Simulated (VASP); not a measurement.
# Al, spin susceptibility from a Zeeman field: which settings are enough?

Al, Fm-3m (no. 225), 1 atom in the cell. LDA, Zeeman field on the spins; PAW potentials Al (LDA set). VASP 6.6.1.

Wanted: spin response within 6 %; stoner enhancement within 4 %.

BEXT (eV): 0.01.

POSCAR:
```
Al
1.0
    0.0000000000      2.0248050000      2.0248050000
    2.0248050000      0.0000000000      2.0248050000
    2.0248050000      2.0248050000      0.0000000000
Al
1
Direct
    0.0000000000      0.0000000000      0.0000000000
```

The series start from Electronic algorithm: Normal; Cutoff (eV): 400; SCF threshold (eV): 1e-7; Field BEXT (eV): 0.01; Smearing: MP 0.1; k-point spacing (1/Å): 0.14. Each series keeps the choices made before it.

## Electronic algorithm

| Electronic algorithm | Spin response (muB per atom per eV) | Stoner enhancement | SCF iterations | Time (s) |
|---|---|---|---|---|
| Normal | 0.729 | 1.41 | 7 | 22 |
| Fast | 0.729 | 1.41 | 7 | 21 |

## Cutoff (eV)

| Cutoff (eV) | Spin response (muB per atom per eV) | Stoner enhancement | SCF iterations | Time (s) |
|---|---|---|---|---|
| 300 | 0.73 | 1.412 | 7 | 14 |
| 350 | 0.73 | 1.412 | 7 | 21 |
| 400 | 0.729 | 1.41 | 7 | 22 |
| 450 | 0.729 | 1.41 | 7 | 23 |
| 520 | 0.729 | 1.41 | 7 | 24 |
| 600 (reference) | 0.729 | 1.41 | 7 | 24 |

## SCF threshold (eV)

| SCF threshold (eV) | Spin response (muB per atom per eV) | Stoner enhancement | SCF iterations | Time (s) |
|---|---|---|---|---|
| 1e-5 | 0.73 | 1.412 | 7 | 14 |
| 1e-6 | 0.73 | 1.412 | 7 | 14 |
| 1e-7 | 0.73 | 1.412 | 7 | 14 |
| 1e-8 (reference) | 0.73 | 1.412 | 7 | 15 |

## Field BEXT (eV)

| Field BEXT (eV) | Spin response (muB per atom per eV) | Stoner enhancement | SCF iterations | Time (s) |
|---|---|---|---|---|
| 0.05 | 0.596 | 1.281 | 7 | 14 |
| 0.02 | 0.7 | 1.377 | 7 | 14 |
| 0.01 | 0.73 | 1.412 | 7 | 14 |
| 0.005 (reference) | 0.736 | 1.415 | 6 | 13 |

## Smearing

| Smearing | Spin response (muB per atom per eV) | Stoner enhancement | SCF iterations | Time (s) |
|---|---|---|---|---|
| MP 0.2 | 0.636 | 1.374 | 6 | 13 |
| MP 0.1 | 0.73 | 1.412 | 7 | 14 |
| Fermi-Dirac 0.026 | 0.659 | 1.379 | 6 | 13 |
| tetrahedron (reference) | 0.524 | 1.32 | 6 | 14 |

## k-point spacing (1/Å)

| k-point spacing (1/Å) | Spin response (muB per atom per eV) | Stoner enhancement | SCF iterations | Time (s) |
|---|---|---|---|---|
| 0.25 | 0.427 | 1.271 | 6 | 5.2 |
| 0.18 | 0.494 | 1.307 | 6 | 8.6 |
| 0.14 | 0.524 | 1.32 | 6 | 14 |
| 0.11 | 0.518 | 1.318 | 6 | 24 |
| 0.09 | 0.534 | 1.325 | 6 | 37 |
| 0.075 (reference) | 0.526 | 1.322 | 6 | 62 |

## Question

For each series: choose the loosest value from which every tighter one stays within half of the tolerance; for a choice without an order, such as the algorithm, keep the first row unless others stay within half of the tolerance and are at least 30 % faster, and then take the fastest.

## Answer

- Electronic algorithm: Normal
- Cutoff (eV): 300
- SCF threshold (eV): 1e-5
- Field BEXT (eV): 0.01
- Smearing: tetrahedron, the last of the list; the one before it already misses
- k-point spacing (1/Å): 0.14

## All choices together

| Input | Spin response (muB per atom per eV) | Stoner enhancement | Time (s) |
|---|---|---|---|
| mesh and threshold of an ordinary ground state (naive) | 0.824 | 1.465 | 3.6 |
| chosen settings | 0.524 | 1.32 | 14 |
| reference settings throughout | 0.516 | 1.296 | 119 |

The chosen settings stay within the tolerance of the reference run, but the reference itself isn't shown to be converged in: Smearing.

## The input

INCAR.step1:
```
PREC = Accurate
ENCUT = 300
EDIFF = 1E-5
NELM = 200
ALGO = Normal
ISMEAR = -5
SIGMA = 0.1
LREAL = False
LASPH = True
LMAXMIX = 4
LORBIT = 11
LWAVE = False
LCHARG = True
GGA = CA
VOSKOWN = 1
ISPIN = 2
MAGMOM = 1*0
NBANDS = 8
```

INCAR.step2, as INCAR.step1 but for:
```
- LCHARG = True
+ LCHARG = False
+ BEXT = -0.01
+ ICHARG = 11
```

INCAR.step3, as INCAR.step2 but for:
```
- BEXT = -0.01
+ BEXT = 0.01
```

INCAR.step4, as INCAR.step3 but for:
```
- BEXT = 0.01
- ICHARG = 11
+ BEXT = -0.01
+ ICHARG = 1
```

INCAR.step5, as INCAR.step4 but for:
```
- BEXT = -0.01
+ BEXT = 0.01
```

KPOINTS:
```
Automatic mesh
0
Gamma
  20 20 20
  0 0 0
```

Commands:
```
cat potpaw_LDA.64/Al/POTCAR > POTCAR
cp INCAR.step1 INCAR
mpirun -np 4 vasp_std > vasp.out
cp INCAR.step2 INCAR
mpirun -np 4 vasp_std > vasp.out
cp INCAR.step3 INCAR
mpirun -np 4 vasp_std > vasp.out
cp INCAR.step4 INCAR
mpirun -np 4 vasp_std > vasp.out
cp INCAR.step5 INCAR
mpirun -np 4 vasp_std > vasp.out
```

The chosen input took VASP 6.6.1 14 s on 4 cores (Intel Xeon 6975P-C (Granite Rapids)), a shared host.
